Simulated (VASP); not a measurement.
# Sn3Bi (I4mm) in VASP: a series of runs

Runs on Sn3Bi. Level: PBEsol. Tasks: single point.

Everything below comes from runs of VASP 6.6.1. Logs are shortened: lines on timing, memory, paths and dates and some standing lists are left out, and cuts for length are marked.

## (1) The cell of the first run

It takes space group I4mm (No. 107, tetragonal). The conventional cell has a = 5.370 Å, b = 5.370 Å, c = 7.594 Å, α = 90.00°, β = 90.00°, γ = 90.00°. Sn (site symmetry 4mm) has 8 Sn at 3.29 Å and 6 Bi at 3.76 to 3.83 Å within 4.3 Å. Within 4.3 Å of Sn (site symmetry 2mm) lie 4 Bi at 3.27 to 3.31 Å and 10 Sn at 3.29 to 3.80 Å. Within 4.3 Å of Bi (site symmetry 4mm) lie 14 Sn at 3.27 to 3.83 Å.

## (2) Single point, PBEsol (atom 4 (Bi) moved -0.033 Å along Cartesian [1 0 0])

INCAR

```
SYSTEM = Sn3Bi
PREC = Accurate
ENCUT = 520
EDIFF = 1E-6
ISMEAR = 0
SIGMA = 0.15
LREAL = .FALSE.
LASPH = .TRUE.
NELM = 80
ALGO = Fast
ISIF = 2
LWAVE = .FALSE.
LCHARG = .TRUE.
GGA = PS
LELF = .TRUE.
LVHAR = .TRUE.
NBANDS = 36
```

KPOINTS

```
regular mesh
0
G
  12 12 12
  0 0 0
```

POSCAR

```
Sn3Bi
1.0
    0.0000000000      3.7972355071      3.7972355071
    3.7972355071      0.0000000000      3.7972355071
    3.7972355071      3.7972355071      0.0000000000
Sn Bi
3 1
Direct
    0.0000000000      0.0000000000      0.0000000000
    0.2500000000      0.2500000000      0.2500000000
    0.7500000000      0.7500000000      0.7500000000
    0.5043847689      0.4956152311      0.4956152311
```

Potentials or basis: VASP PAW PBE potentials, release 64 (Sn_d, Bi_d).

Launch:

```console
> cat potpaw_PBE.64/Sn_d/POTCAR potpaw_PBE.64/Bi_d/POTCAR > POTCAR
> mpirun -np 1 vasp_std > vasp.out
```

OUTCAR:

```text
SYSTEM = Sn3Bi
   PREC = Accurate
   ENCUT = 520
   EDIFF = 1E-6
   ISMEAR = 0
   LREAL = .FALSE.
   LASPH = .TRUE.
   NELM = 80
   ISIF = 2
   GGA = PS

 ion  position               nearest neighbor table
   1  0.000  0.000  0.000-   3 3.29   3 3.29   3 3.29   2 3.29   3 3.29   2 3.29   2 3.29   2 3.29
                             4 3.76   4 3.80   4 3.80   4 3.80   4 3.80   4 3.83
   2  0.250  0.250  0.250-   4 3.27   4 3.27   1 3.29   1 3.29   1 3.29   1 3.29   4 3.31   4 3.31

   3  0.750  0.750  0.750-   4 3.27   4 3.27   1 3.29   1 3.29   1 3.29   1 3.29   4 3.31   4 3.31

   4  0.504  0.496  0.496-   2 3.27   3 3.27   3 3.27   2 3.27   3 3.31   2 3.31   2 3.31   3 3.31
                             1 3.76   1 3.80   1 3.80   1 3.80   1 3.80   1 3.83

  LATTYP: Found a face centered cubic cell.
 ALAT       =     7.5944710142

  Lattice vectors:

 A1 = (   0.0000000000,   3.7972355071,   3.7972355071)
 A2 = (   3.7972355071,   0.0000000000,   3.7972355071)
 A3 = (   3.7972355071,   3.7972355071,   0.0000000000)

Analysis of symmetry for initial positions (statically):
=====================================================================
 Subroutine PRICEL returns:
 Original cell was already a primitive cell.

 Routine SETGRP: Setting up the symmetry group for a
 face centered cubic supercell.

 Subroutine GETGRP returns: Found  8 space group operations
 (whereof  8 operations were pure point group operations)
 out of a pool of 48 trial point group operations.

The static configuration has the point symmetry C_4v.

Analysis of symmetry for dynamics (positions and initial velocities):
=====================================================================
 Subroutine PRICEL returns:
 Original cell was already a primitive cell.

 Routine SETGRP: Setting up the symmetry group for a
 face centered cubic supercell.

 Subroutine GETGRP returns: Found  8 space group operations
 (whereof  8 operations were pure point group operations)
 out of a pool of 48 trial point group operations.

The dynamic configuration has the point symmetry C_4v.

 Subroutine INISYM returns: Found  8 space group operations
 (whereof  8 operations are pure point group operations),
 and found     1 'primitive' translations

----------------------------------------------------------------------------------------

                                     Primitive cell

  volume of cell :     109.5047

  direct lattice vectors                    reciprocal lattice vectors
     0.000000000  3.797235507  3.797235507    -0.131674740  0.131674740  0.131674740
     3.797235507  0.000000000  3.797235507     0.131674740 -0.131674740  0.131674740
     3.797235507  3.797235507  0.000000000     0.131674740  0.131674740 -0.131674740

  length of vectors
     5.370101954  5.370101954  5.370101954     0.228067341  0.228067341  0.228067341

  position of ions in fractional coordinates (direct lattice)
     0.000000000  0.000000000  0.000000000
     0.250000000  0.250000000  0.250000000
     0.750000000  0.750000000  0.750000000
     0.504384769  0.495615231  0.495615231

  ion indices of the primitive-cell ions
   primitive index   ion index
                 1           1
                 2           2
                 3           3
                 4           4

----------------------------------------------------------------------------------------

 KPOINTS: regular mesh

Automatic generation of k-mesh.
 Grid dimensions read from file:
 generate k-points for:   12   12   12

 Generating k-lattice:

  Cartesian coordinates                     Fractional coordinates (reciprocal lattice)
    -0.010972895  0.010972895  0.010972895     0.083333333  0.000000000  0.000000000
     0.010972895 -0.010972895  0.010972895     0.000000000  0.083333333  0.000000000
     0.010972895  0.010972895 -0.010972895     0.000000000  0.000000000  0.083333333

  Length of vectors
     0.019005612  0.019005612  0.019005612

  Shift w.r.t. Gamma in fractional coordinates (k-lattice)
     0.000000000  0.000000000  0.000000000

 Subroutine IBZKPT returns following result:
 ===========================================

 Found    163 irreducible k-points:

 Following reciprocal coordinates:
            Coordinates               Weight
  0.000000  0.000000  0.000000      1.000000
  0.083333  0.000000  0.000000      8.000000
  0.166667  0.000000  0.000000      8.000000
  0.250000  0.000000  0.000000      8.000000
  0.333333  0.000000  0.000000      8.000000
  0.416667  0.000000  0.000000      8.000000
[... 16 lines left out ...]
  0.000000 -0.333333  0.083333      8.000000
 -0.250000  0.083333  0.000000     16.000000
 [... further k-points ...]
   k-points           NKPTS =    163   k-points in BZ     NKDIM =    163   number of bands    NBANDS=     36
   number of dos      NEDOS =    301   number of ions     NIONS =      4
   total plane-waves  NPLWV =  64000
   dimension x,y,z NGX =    40 NGY =   40 NGZ =   40
   dimension x,y,z NGXF=    80 NGYF=   80 NGZF=   80
   ions per type =               3   1
   NGX,Y,Z   is equivalent  to a cutoff of  12.38, 12.38, 12.38 a.u.
   NGXF,Y,Z  is equivalent  to a cutoff of  24.77, 24.77, 24.77 a.u.
 SYSTEM =  Sn3Bi
   PREC   = accura    normal or accurate (medium, high low for compatibility)
   ISTART =      0    job   : 0-new  1-cont  2-samecut
   ICHARG =      2    charge: 1-file 2-atom 10-const
   ISPIN  =      1    spin polarized calculation?
   LNONCOLLINEAR =      F non collinear calculations
   LSORBIT =      F    spin-orbit coupling
   LASPH  =      T    aspherical Exc in radial PAW
   ENCUT  =  520.0 eV  38.22 Ry    6.18 a.u.   9.98  9.98  9.98*2*pi/ulx,y,z
   NELM   =     80;   NELMIN=  2; NELMDL= -5     # of ELM steps
   EDIFF  = 0.1E-05   stopping-criterion for ELM
   LREAL  =      F    real-space projection
   EDIFFG = 0.1E-04   stopping-criterion for IOM
   NSW    =      0    number of steps for IOM
   IBRION =     -1    ionic relax: 0-MD 1-quasi-New 2-CG
   NFREE  =      0    steps in history (QN), initial steepest desc. (CG)
   ISIF   =      2    stress and relaxation
   ISYM   =      2    0-nonsym 1-usesym 2-fastsym
   POTIM  = 0.5000    time-step for ionic-motion
   TEBEG  =    0.0;   TEEND  =   0.0 temperature during run
   PSTRESS=    0.0 pullay stress
   NELECT =      57.0000    total number of electrons
   NUPDOWN=      -1.0000    fix difference up-down
   EMIN   =  10.00;   EMAX   =-10.00  energy-range for DOS
   EFERMI =   0.00;   METHOD = LEGACY
   ISMEAR =     0;   SIGMA  =   0.15  broadening in eV -4-tet -1-fermi 0-gaus
   EFERMI_NEDOS =   21; number of points for ismear=-14 and -15
   IALGO  =     68    algorithm
   IMIX   =      4    mixing-type and parameters
     AMIX     =   0.40;   BMIX     =  1.00
     AMIX_MAG =   1.60;   BMIX_MAG =  1.00
  volume/ion in A,a.u.               =      27.38       184.74
  Fermi-wavevector in a.u.,A,eV,Ry     =   1.316908  2.488596 23.595875  1.734248
  Thomas-Fermi vector in A             =   2.446987
   LORBIT       =      0    0 simple, 1 ext, 2 COOP (PROOUT), +10 PAW based schemes
   GGA     = PS    functional components
   LHFCALC =     F    Hartree Fock is set to
   AEXX    =    0.0000 exact exchange contribution
   IVDW    =     0    specifies the selected vdW correction
   LEPSILON=     F    determine dielectric tensor
   LRPA    =     F    only Hartree local field effects (RPA)
 non-spin polarized calculation
 RMM-DIIS sequential band-by-band and
 Gauss-broadening in eV      SIGMA  =   0.15
  energy-cutoff  :      520.00
  volume of cell :      109.50
 maximum number of plane-waves:      2996
   NGX = 19   NGY = 19   NGZ = 19

 number of electron      56.9999987 magnetization

 Free energy of the ion-electron system (eV)
  ---------------------------------------------------
  ext. energy  EPLUGINS =         0.00000000
  ---------------------------------------------------
  free energy    TOTEN  =       -16.89317745 eV

  energy without entropy =      -16.86714579  energy(sigma->0) =      -16.88016162

 E-fermi :   8.1738     XC(G=0): -10.6216

 val. band max:        8.1709926706   @ k =   0.0833  -0.4167   0.3333
 cond. band min:       8.1796122245   @ k =   0.0000   0.1667   0.0833
 fundamental gap:      0.0086195539
 Fermi energy:         8.1738423261

 k-point     1 :       0.0000    0.0000    0.0000
  band No.  band energies     occupation
      1     -14.6304      2.00000
      2     -14.6303      2.00000
      3     -14.6303      2.00000
      4     -14.6161      2.00000
      5     -14.6160      2.00000
      6     -13.2035      2.00000
[... 28 lines left out ...]
     35      11.9708      0.00000
     36      15.6961      0.00000

 k-point     2 :       0.0833    0.0000    0.0000
  band No.  band energies     occupation
      1     -14.6305      2.00000
      2     -14.6304      2.00000
      3     -14.6303      2.00000
      4     -14.6159      2.00000
      5     -14.6159      2.00000
      6     -13.2054      2.00000
[... 28 lines left out ...]
     35      12.1930      0.00000
     36      15.2051      0.00000

 k-point     3 :       0.1667    0.0000    0.0000
  band No.  band energies     occupation
      1     -14.6306      2.00000
      2     -14.6305      2.00000
      3     -14.6302      2.00000
      4     -14.6154      2.00000
      5     -14.6154      2.00000
      6     -13.2099      2.00000
[... 28 lines left out ...]
     35      12.7960      0.00000
     36      13.9142      0.00000
[... 742 lines left out ...]
 k-point    23 :       0.0000   -0.3333    0.0833
  band No.  band energies     occupation
      1     -14.6309      2.00000
      2     -14.6309      2.00000
      3     -14.6298      2.00000
      4     -14.6139      2.00000
      5     -14.6138      2.00000
      6     -13.2247      2.00000
[... 28 lines left out ...]
     35      12.6605      0.00000
     36      13.4494      0.00000

 k-point    24 :      -0.2500    0.0833    0.0000
  band No.  band energies     occupation
      1     -14.6308      2.00000
      2     -14.6307      2.00000
      3     -14.6300      2.00000
      4     -14.6144      2.00000
      5     -14.6144      2.00000
      6     -13.2222      2.00000
[... 28 lines left out ...]
     35      13.6518      0.00000
     36      13.8274      0.00000

 [... further k-points ...]
[... 5 lines left out ...]
  --------------------------------------------------------------------------------------
  -------------------------------------------------------------------------------------
  Total       -0.1752185     -0.1684634     -0.1684634      0.0000000      0.0000000     -0.0000000
  in kB       -2.5636459     -2.4648104     -2.4648104      0.0000000      0.0000000     -0.0000000
  external PRESSURE =      -2.4977556 kB  Pullay stress =       0.0000000 kB

 VOLUME and BASIS-vectors are now :
 -----------------------------------------------------------------------------
  energy-cutoff  :      520.00
  volume of cell :      109.50
      direct lattice vectors                 reciprocal lattice vectors
     0.000000000  3.797235507  3.797235507    -0.131674740  0.131674740  0.131674740
     3.797235507  0.000000000  3.797235507     0.131674740 -0.131674740  0.131674740
     3.797235507  3.797235507  0.000000000     0.131674740  0.131674740 -0.131674740

 POSITION                                       TOTAL-FORCE (eV/Angst)
 -----------------------------------------------------------------------------------
      0.00000      0.00000      0.00000        -0.011826      0.000000      0.000000
      1.89862      1.89862      1.89862        -0.034228      0.000000      0.000000
      5.69585      5.69585      5.69585        -0.034228      0.000000      0.000000
      3.76394      3.79724      3.79724         0.080282      0.000000      0.000000
 -----------------------------------------------------------------------------------
    total drift:                               -0.000479     -0.000000     -0.000000

  FREE ENERGIE OF THE ION-ELECTRON SYSTEM (eV)
  ---------------------------------------------------
  free  energy   TOTEN  =       -16.8931774547 eV

  energy  without entropy=      -16.8671457878  energy(sigma->0) =      -16.88016162
```

It took 6.1 min on 1 thread of AMD EPYC 9R45 (Zen 5), shared host; peak memory 0.6 GiB.

What came out:

| Property | Result |
| --- | --- |
| Free energy | -16.8932 eV |
| Pressure | -0.2 GPa |
| Largest force | 0.080 eV/Å |
| Band gap on the k mesh | zero (an odd number of electrons rules out a gap without spin polarisation) |

Forces in eV/Å, atoms in the order of the input:
```
Sn  -0.012  0.000  0.000
Sn  -0.034  0.000  0.000
Sn  -0.034  0.000  0.000
Bi   0.080  0.000  0.000
```

Caveat: the cell differs from its parent crystal (atom 4 (Bi) moved -0.033 Å along Cartesian [1 0 0]); the PAW data sets were made with another functional, which shifts forces and pressure a little; spin-orbit coupling is left out, which moves the levels of the heavy elements.

## (3) Single point, PBEsol (atom 4 (Bi) moved +0.083 Å along Cartesian [1 0 0])

INCAR

```
PREC = Accurate ; ENCUT = 520
EDIFF = 1E-7 ; ISMEAR = 0
SIGMA = 0.15 ; LREAL = False
LASPH = True ; NELM = 100
ALGO = Fast ; ISIF = 2
LWAVE = False ; LCHARG = True
GGA = PS ; LELF = True
LVHAR = True ; NBANDS = 36
```

KPOINTS

```
Automatic mesh
0
Gamma
  12 12 12
```

POSCAR, as its differences from that of step 2:

```diff
@@ -11,2 +11,2 @@
     0.7500000000      0.7500000000      0.7500000000
-    0.5043847689      0.4956152311      0.4956152311
+    0.4890314941      0.5109685059      0.5109685059
```

Potentials or basis: VASP PAW PBE potentials, release 64 (Sn_d, Bi_d).

Launch:

```console
> cat potpaw_PBE.64/Sn_d/POTCAR potpaw_PBE.64/Bi_d/POTCAR > POTCAR
> mpirun -np 1 vasp_std > vasp.out
```

It took 7 min on 1 thread of AMD EPYC 9R45 (Zen 5), shared host; peak memory 0.6 GiB.

The run converged. Its results:

* Free energy: -16.8860 eV
* Pressure: -0.2 GPa
* Largest force: 0.206 eV/Å
* Band gap on the k mesh: zero (an odd number of electrons rules out a gap without spin polarisation)

Forces on the atoms (eV/Å):
```
Sn   0.033  0.000  0.000
Sn   0.087  0.000  0.000
Sn   0.087  0.000  0.000
Bi  -0.206  0.000  0.000
```

Levels at points of the mesh, in eV from the Fermi level:
| k point | band 26 | band 27 | band 28 | band 29 | band 30 | band 31 |
| --- | --- | --- | --- | --- | --- | --- |
| (0.00, 0.00, 0.00) | -2.12 | -2.08 | -1.47 | -1.44 | -1.44 | -0.70 |
| (0.50, 0.00, 0.00) | -2.89 | -2.28 | -2.27 | 0.29 | 0.40 | 2.73 |
| (0.50, 0.50, 0.00) | -4.72 | 1.28 | 1.49 | 1.83 | 1.85 | 2.41 |
| (0.00, 0.50, 0.50) | -4.74 | 1.28 | 1.50 | 1.81 | 1.81 | 2.44 |

Caveat: the cell differs from its parent crystal (atom 4 (Bi) moved +0.083 Å along Cartesian [1 0 0]); the PAW data sets were made with another functional, which shifts forces and pressure a little; spin-orbit coupling is left out, which moves the levels of the heavy elements.
